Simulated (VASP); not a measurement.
# MoS2 in VASP: single point with LDA

Aim: the single point of MoS2 with LDA.

Everything below comes from runs of VASP 6.6.1. Logs are shortened: lines on timing, memory, paths and dates and some standing lists are left out, and cuts for length are marked.

## Step 1: The cell of the first run

The typed cell holds 54 atoms: a = 9.367 Å, b = 9.367 Å, c = 12.083 Å, α = 90.00°, β = 90.00°, γ = 120.00°.

## Step 2: Single point, LDA

INCAR

```
SYSTEM = MoS2
PREC     = Accurate       ! precision mode
ENCUT    = 500            ! plane-wave cutoff, eV
EDIFF    = 1E-6           ! SCF threshold, eV
ISMEAR   = -1             ! smearing method
SIGMA    = 0.01           ! smearing width, eV
LREAL    = Auto         
LASPH    = .True.         ! aspherical terms in the spheres
NELM     = 120            ! most SCF steps
ALGO     = Normal         ! electronic algorithm
ISIF     = 2              ! what is computed and relaxed
LWAVE    = .False.        ! write WAVECAR
LCHARG   = .False.        ! write CHGCAR
GGA      = CA             ! functional
NBANDS   = 267            ! bands
GGA_COMPAT= .False.
```

KPOINTS

```
Automatic mesh
0
Gamma
  1 1 1
  0.25 0.25 0.25
```

POSCAR

```
MoS2
1.0
    9.3669867973      0.0000000815      0.0000000000
   -4.6834934673      8.1120484815      0.0000000000
    0.0000000000      0.0000000000     12.0827026900
Mo S
18 36
Direct
    0.2218904268      0.1114429065      0.2500000000
    0.1114429065      0.2218904268      0.7500000000
    0.2218904268      0.4447762399      0.2500000000
    0.1114429065      0.5552237601      0.7500000000
    0.2218904268      0.7781095732      0.2500000000
    0.1114429065      0.8885570935      0.7500000000
    0.5552237601      0.1114429065      0.2500000000
    0.4447762399      0.2218904268      0.7500000000
    0.5552237601      0.4447762399      0.2500000000
    0.4447762399      0.5552237601      0.7500000000
    0.5552237601      0.7781095732      0.2500000000
    0.4447762399      0.8885570935      0.7500000000
    0.8885570935      0.1114429065      0.2500000000
    0.7781095732      0.2218904268      0.7500000000
    0.8885570935      0.4447762399      0.2500000000
    0.7781095732      0.5552237601      0.7500000000
    0.8885570935      0.7781095732      0.2500000000
    0.7781095732      0.8885570935      0.7500000000
    0.2222276347      0.1111775604      0.6192650726
    0.1111056987      0.2221557729      0.3807349274
    0.2221557729      0.1111056987      0.8807349274
    0.1111775604      0.2222276347      0.1192650726
    0.2222276347      0.4445108937      0.6192650726
    0.1111056987      0.5554891063      0.3807349274
    0.2221557729      0.4444390320      0.8807349274
    0.1111775604      0.5555609680      0.1192650726
    0.2222276347      0.7778442271      0.6192650726
    0.1111056987      0.8888224396      0.3807349274
    0.2221557729      0.7777723653      0.8807349274
    0.1111775604      0.8888943013      0.1192650726
    0.5555609680      0.1111775604      0.6192650726
    0.4444390320      0.2221557729      0.3807349274
    0.5554891063      0.1111056987      0.8807349274
    0.4445108937      0.2222276347      0.1192650726
    0.5555609680      0.4445108937      0.6192650726
    0.4444390320      0.5554891063      0.3807349274
    0.5554891063      0.4444390320      0.8807349274
    0.4445108937      0.5555609680      0.1192650726
    0.5555609680      0.7778442271      0.6192650726
    0.4444390320      0.8888224396      0.3807349274
    0.5554891063      0.7777723653      0.8807349274
    0.4445108937      0.8888943013      0.1192650726
    0.8888943013      0.1111775604      0.6192650726
    0.7777723653      0.2221557729      0.3807349274
    0.8888224396      0.1111056987      0.8807349274
    0.7778442271      0.2222276347      0.1192650726
    0.8888943013      0.4445108937      0.6192650726
    0.7777723653      0.5554891063      0.3807349274
    0.8888224396      0.4444390320      0.8807349274
    0.7778442271      0.5555609680      0.1192650726
    0.8888943013      0.7778442271      0.6192650726
    0.7777723653      0.8888224396      0.3807349274
    0.8888224396      0.7777723653      0.8807349274
    0.7778442271      0.8888943013      0.1192650726
```

Potentials or basis: VASP PAW LDA potentials, release 64 (Mo_sv, S).

Run with:

```bash
> cat potpaw_LDA.64/Mo_sv/POTCAR potpaw_LDA.64/S/POTCAR > POTCAR
> mpirun -np 1 vasp_std > vasp.out
```

OUTCAR:

```text
SYSTEM = MoS2
   PREC = Accurate
   ENCUT = 500
   EDIFF = 1E-6
   ISMEAR = -1
   LREAL = Auto
   LASPH = .True.
   NELM = 120
   ISIF = 2
   GGA = CA

 ion  position               nearest neighbor table
   1  0.222  0.111  0.250-  20 2.39  22 2.39  30 2.40  32 2.40  28 2.40  34 2.40   5 3.12  17 3.12
                             7 3.12  13 3.12   3 3.12   9 3.12
   2  0.111  0.222  0.750-  21 2.39  19 2.39  25 2.40  43 2.40  23 2.40  45 2.40   4 3.12   6 3.12
                            18 3.12  14 3.12  10 3.12   8 3.12
   3  0.222  0.445  0.250-  26 2.39  24 2.39  22 2.40  36 2.40  38 2.40  20 2.40   5 3.12  11 3.12
                             9 3.12  15 3.12   1 3.12  13 3.12
   4  0.111  0.555  0.750-  25 2.39  23 2.39  29 2.40  47 2.40  49 2.40  27 2.40   2 3.12  14 3.12
                            16 3.12   6 3.12  12 3.12  10 3.12
   5  0.222  0.778  0.250-  30 2.39  28 2.39  26 2.40  40 2.40  24 2.40  42 2.40   3 3.12   1 3.12
                             7 3.12  15 3.12  11 3.12  17 3.12
   6  0.111  0.889  0.750-  29 2.39  27 2.39  21 2.40  51 2.40  19 2.40  53 2.40   2 3.12  18 3.12
                             4 3.12  16 3.12   8 3.12  12 3.12
   7  0.555  0.111  0.250-  32 2.39  34 2.39  42 2.40  44 2.40  40 2.40  46 2.40  11 3.12   5 3.12
                             1 3.12   9 3.12  15 3.12  13 3.12
   8  0.445  0.222  0.750-  33 2.39  31 2.39  37 2.40  19 2.40  35 2.40  21 2.40  10 3.12  12 3.12
                            16 3.12  14 3.12   6 3.12   2 3.12
   9  0.555  0.445  0.250-  38 2.39  36 2.39  34 2.40  48 2.40  32 2.40  50 2.40  11 3.12   3 3.12
[... 62 lines left out ...]
 A1 = (   9.3669867973,   0.0000000815,   0.0000000000)
 A2 = (  -4.6834934673,   8.1120484815,   0.0000000000)
 A3 = (   0.0000000000,   0.0000000000,  12.0827026900)

Analysis of symmetry for initial positions (statically):
=====================================================================
 Subroutine PRICEL returns following result:

  LATTYP: Found a hexagonal cell.
 ALAT       =     3.1223289331
 C/A-ratio  =     3.8697725157

  Lattice vectors:

 A1 = (   3.1223289331,   0.0000000272,   0.0000000000)
 A2 = (  -1.5611644889,   2.7040161602,   0.0000000000)
 A3 = (   0.0000000000,   0.0000000000,  12.0827026900)

   9 primitive cells build up your supercell.

 Routine SETGRP: Setting up the symmetry group for a
 hexagonal supercell.

 Subroutine GETGRP returns: Found  4 space group operations
 (whereof  2 operations were pure point group operations)
 out of a pool of 24 trial point group operations.

The static configuration has the point symmetry S_2 .
 The point group associated with its full space group is C_2h.

Analysis of symmetry for dynamics (positions and initial velocities):
=====================================================================
 Subroutine PRICEL returns following result:

  LATTYP: Found a hexagonal cell.
 ALAT       =     3.1223289331
 C/A-ratio  =     3.8697725157

  Lattice vectors:

 A1 = (   3.1223289331,   0.0000000272,   0.0000000000)
 A2 = (  -1.5611644889,   2.7040161602,   0.0000000000)
 A3 = (   0.0000000000,   0.0000000000,  12.0827026900)

   9 primitive cells build up your supercell.

 Routine SETGRP: Setting up the symmetry group for a
 hexagonal supercell.

 Subroutine GETGRP returns: Found  4 space group operations
 (whereof  2 operations were pure point group operations)
 out of a pool of 24 trial point group operations.

The dynamic configuration has the point symmetry S_2 .
 The point group associated with its full space group is C_2h.

 Subroutine INISYM returns: Found  4 space group operations
 (whereof  2 operations are pure point group operations),
 and found     9 'primitive' translations

----------------------------------------------------------------------------------------

                                     Primitive cell

  volume of cell :     102.0122

  direct lattice vectors                    reciprocal lattice vectors
     3.122328933  0.000000027  0.000000000     0.320273750  0.184910139  0.000000000
    -1.561164489  2.704016160  0.000000000    -0.000000003  0.369820273  0.000000000
     0.000000000  0.000000000 12.082702690     0.000000000  0.000000000  0.082762940

  length of vectors
     3.122328933  3.122328931 12.082702690     0.369820273  0.369820273  0.082762940

  position of ions in fractional coordinates (direct lattice)
     0.665671280  0.334328720  0.250000000
     0.334328719  0.665671280  0.750000000
     0.666682904  0.333532681  0.619265073
     0.333317096  0.666467319  0.380734927
     0.666467319  0.333317096  0.880734927
     0.333532681  0.666682904  0.119265073

  ion indices of the primitive-cell ions
   primitive index   ion index
                 1           1
                 2           2
                 3          19
                 4          20
                 5          21
                 6          22

----------------------------------------------------------------------------------------

 KPOINTS: Automatic mesh

Automatic generation of k-mesh.
 Grid dimensions read from file:
 generate k-points for:    1    1    1

 Generating k-lattice:

  Cartesian coordinates                     Fractional coordinates (reciprocal lattice)
     0.106757917  0.061636713  0.000000000     1.000000000  0.000000000  0.000000000
    -0.000000001  0.123273424  0.000000000     0.000000000  1.000000000  0.000000000
     0.000000000  0.000000000  0.082762940     0.000000000  0.000000000  1.000000000

  Length of vectors
     0.123273424  0.123273424  0.082762940

  Shift w.r.t. Gamma in fractional coordinates (k-lattice)
     0.250000000  0.250000000  0.250000000

 Subroutine IBZKPT returns following result:
 ===========================================

 Found      4 irreducible k-points:

 Following reciprocal coordinates:
            Coordinates               Weight
  0.250000  0.250000  0.250000      2.000000
 -0.250000  0.500000  0.250000      4.000000
  0.500000  0.250000  0.250000      4.000000
 -0.250000 -0.250000  0.250000      2.000000
   k-points           NKPTS =      4   k-points in BZ     NKDIM =      4   number of bands    NBANDS=    267
   number of dos      NEDOS =    301   number of ions     NIONS =     54
   total plane-waves  NPLWV = 441000
   dimension x,y,z NGX =    70 NGY =   70 NGZ =   90
   dimension x,y,z NGXF=   140 NGYF=  140 NGZF=  180
   ions per type =              18  36
   NGX,Y,Z   is equivalent  to a cutoff of  12.42, 12.42, 12.38 a.u.
   NGXF,Y,Z  is equivalent  to a cutoff of  24.85, 24.85, 24.77 a.u.
 SYSTEM =  MoS2
   PREC   = accura    normal or accurate (medium, high low for compatibility)
   ISTART =      0    job   : 0-new  1-cont  2-samecut
   ICHARG =      2    charge: 1-file 2-atom 10-const
   ISPIN  =      1    spin polarized calculation?
   LNONCOLLINEAR =      F non collinear calculations
   LSORBIT =      F    spin-orbit coupling
   LASPH  =      T    aspherical Exc in radial PAW
   ENCUT  =  500.0 eV  36.75 Ry    6.06 a.u.  17.08 17.08 22.03*2*pi/ulx,y,z
   NELM   =    120;   NELMIN=  2; NELMDL= -5     # of ELM steps
   EDIFF  = 0.1E-05   stopping-criterion for ELM
   LREAL  =      T    real-space projection
   EDIFFG = 0.1E-04   stopping-criterion for IOM
   NSW    =      0    number of steps for IOM
[... 5 lines left out ...]
   TEBEG  =    0.0;   TEEND  =   0.0 temperature during run
   PSTRESS=    0.0 pullay stress
   NELECT =     468.0000    total number of electrons
   NUPDOWN=      -1.0000    fix difference up-down
   EMIN   =  10.00;   EMAX   =-10.00  energy-range for DOS
   EFERMI =   0.00;   METHOD = LEGACY
   ISMEAR =    -1;   SIGMA  =   0.01  broadening in eV -4-tet -1-fermi 0-gaus
   EFERMI_NEDOS =   21; number of points for ismear=-14 and -15
   IALGO  =     38    algorithm
   IMIX   =      4    mixing-type and parameters
     AMIX     =   0.40;   BMIX     =  1.00
     AMIX_MAG =   1.60;   BMIX_MAG =  1.00
  volume/ion in A,a.u.               =      17.00       114.74
  Fermi-wavevector in a.u.,A,eV,Ry     =   1.307752  2.471292 23.268878  1.710214
  Thomas-Fermi vector in A             =   2.438465
   LORBIT       =      0    0 simple, 1 ext, 2 COOP (PROOUT), +10 PAW based schemes
   GGA     = CA    functional components
   LHFCALC =     F    Hartree Fock is set to
   AEXX    =    0.0000 exact exchange contribution
   IVDW    =     0    specifies the selected vdW correction
   LEPSILON=     F    determine dielectric tensor
   LRPA    =     F    only Hartree local field effects (RPA)
 non-spin polarized calculation
  energy-cutoff  :      500.00
  volume of cell :      918.11
 maximum number of plane-waves:     23331
 NGX is ok and might be reduce to    70
   NGX = 35   NGY = 35   NGZ = 45

 number of electron     468.0000041 magnetization

 Free energy of the ion-electron system (eV)
  ---------------------------------------------------
  ext. energy  EPLUGINS =         0.00000000
  ---------------------------------------------------
  free energy    TOTEN  =      -440.38738611 eV

  energy without entropy =     -440.38738611  energy(sigma->0) =     -440.38738611

 E-fermi :   7.6022     XC(G=0): -11.4029

 val. band max:        7.3482551539   @ k =  -0.2500  -0.2500   0.2500
 cond. band min:       8.9464763617   @ k =  -0.2500   0.5000   0.2500
 fundamental gap:      1.5982212078
 Fermi energy:         7.6022357018

 k-point     1 :       0.2500    0.2500    0.2500
  band No.  band energies     occupation
      1     -53.1579      2.00000
      2     -53.1579      2.00000
      3     -53.1472      2.00000
      4     -53.1472      2.00000
      5     -53.1472      2.00000
      6     -53.1472      2.00000
[... 985 lines left out ...]
    245       9.6341      0.00000
    246       9.6363      0.00000
 [bands above 246 left out]

------------------------ aborting loop because EDIFF is reached ----------------------------------------

  FORCE on cell =-STRESS in cart. coord.  units (eV):
  Direction    XX          YY          ZZ          XY          YZ          ZX
  --------------------------------------------------------------------------------------
  -------------------------------------------------------------------------------------
  Total       -9.6749144    -10.3248975    -23.4009125     -0.5629019      0.1410665      0.0814449
  in kB      -16.8835271    -18.0178014    -40.8365306     -0.9823104      0.2461728      0.1421282
  external PRESSURE =     -25.2459530 kB  Pullay stress =       0.0000000 kB

 VOLUME and BASIS-vectors are now :
 -----------------------------------------------------------------------------
  energy-cutoff  :      500.00
  volume of cell :      918.11
      direct lattice vectors                 reciprocal lattice vectors
     9.366986797  0.000000081  0.000000000     0.106757917  0.061636713  0.000000000
    -4.683493467  8.112048482  0.000000000    -0.000000001  0.123273424  0.000000000
     0.000000000  0.000000000 12.082702690     0.000000000  0.000000000  0.082762940

 POSITION                                       TOTAL-FORCE (eV/Angst)
 -----------------------------------------------------------------------------------
      1.55650      0.90403      3.02068         0.100054     -0.057766     -0.000000
      0.00466      1.79999      9.06203        -0.100054      0.057766     -0.000000
     -0.00466      3.60805      3.02068         0.100054     -0.057766     -0.000000
     -1.55650      4.50400      9.06203        -0.100054      0.057766     -0.000000
     -1.56583      6.31206      3.02068         0.100054     -0.057766     -0.000000
     -3.11767      7.20802      9.06203        -0.100054      0.057766     -0.000000
[... 46 lines left out ...]
      4.68290      6.30933     10.64166         0.050453     -0.025768     -0.371856
      3.12293      7.21075      1.44104        -0.050453      0.025768      0.371856
 -----------------------------------------------------------------------------------
    total drift:                                0.000000      0.000000      0.000000

  FREE ENERGIE OF THE ION-ELECTRON SYSTEM (eV)
  ---------------------------------------------------
  free  energy   TOTEN  =      -440.3873861130 eV

  energy  without entropy=     -440.3873861130  energy(sigma->0) =     -440.38738611
```

Wall time 28 min (1 thread of AMD EPYC 7R13 (Zen 3), shared host); peak memory 0.91 GiB.

What came out:

| Item | Value |
| --- | --- |
| Free energy | -440.3874 eV |
| Pressure | -2.5 GPa |
| Largest force | 0.376 eV/Å |
| Band gap on the k mesh | 1.60 eV |

Forces in eV/Å, atoms in the order of the input:
```
Mo   0.100 -0.058  0.000
Mo  -0.100  0.058  0.000
Mo   0.100 -0.058  0.000
Mo  -0.100  0.058  0.000
Mo   0.100 -0.058  0.000
Mo  -0.100  0.058  0.000
Mo   0.100 -0.058  0.000
Mo  -0.100  0.058  0.000
Mo   0.100 -0.058  0.000
Mo  -0.100  0.058  0.000
Mo   0.100 -0.058  0.000
Mo  -0.100  0.058  0.000
Mo   0.100 -0.058  0.000
Mo  -0.100  0.058  0.000
Mo   0.100 -0.058  0.000
Mo  -0.100  0.058  0.000
Mo   0.100 -0.058  0.000
Mo  -0.100  0.058  0.000
S    0.048 -0.031  0.372
S   -0.048  0.031 -0.372
S    0.050 -0.026 -0.372
S   -0.050  0.026  0.372
S    0.048 -0.031  0.372
S   -0.048  0.031 -0.372
S    0.050 -0.026 -0.372
S   -0.050  0.026  0.372
S    0.048 -0.031  0.372
S   -0.048  0.031 -0.372
S    0.050 -0.026 -0.372
S   -0.050  0.026  0.372
S    0.048 -0.031  0.372
S   -0.048  0.031 -0.372
S    0.050 -0.026 -0.372
S   -0.050  0.026  0.372
S    0.048 -0.031  0.372
S   -0.048  0.031 -0.372
S    0.050 -0.026 -0.372
S   -0.050  0.026  0.372
S    0.048 -0.031  0.372
S   -0.048  0.031 -0.372
S    0.050 -0.026 -0.372
S   -0.050  0.026  0.372
S    0.048 -0.031  0.372
S   -0.048  0.031 -0.372
S    0.050 -0.026 -0.372
S   -0.050  0.026  0.372
S    0.048 -0.031  0.372
S   -0.048  0.031 -0.372
S    0.050 -0.026 -0.372
S   -0.050  0.026  0.372
S    0.048 -0.031  0.372
S   -0.048  0.031 -0.372
S    0.050 -0.026 -0.372
S   -0.050  0.026  0.372
```

Stress tensor (GPa, compression positive):
```
-1.69 -0.10  0.01
-0.10 -1.80  0.02
 0.01  0.02 -4.08
```

Caveat: the k points lie up to 0.77 Å⁻¹ apart; a shifted mesh leaves out Γ, where band edges can lie.
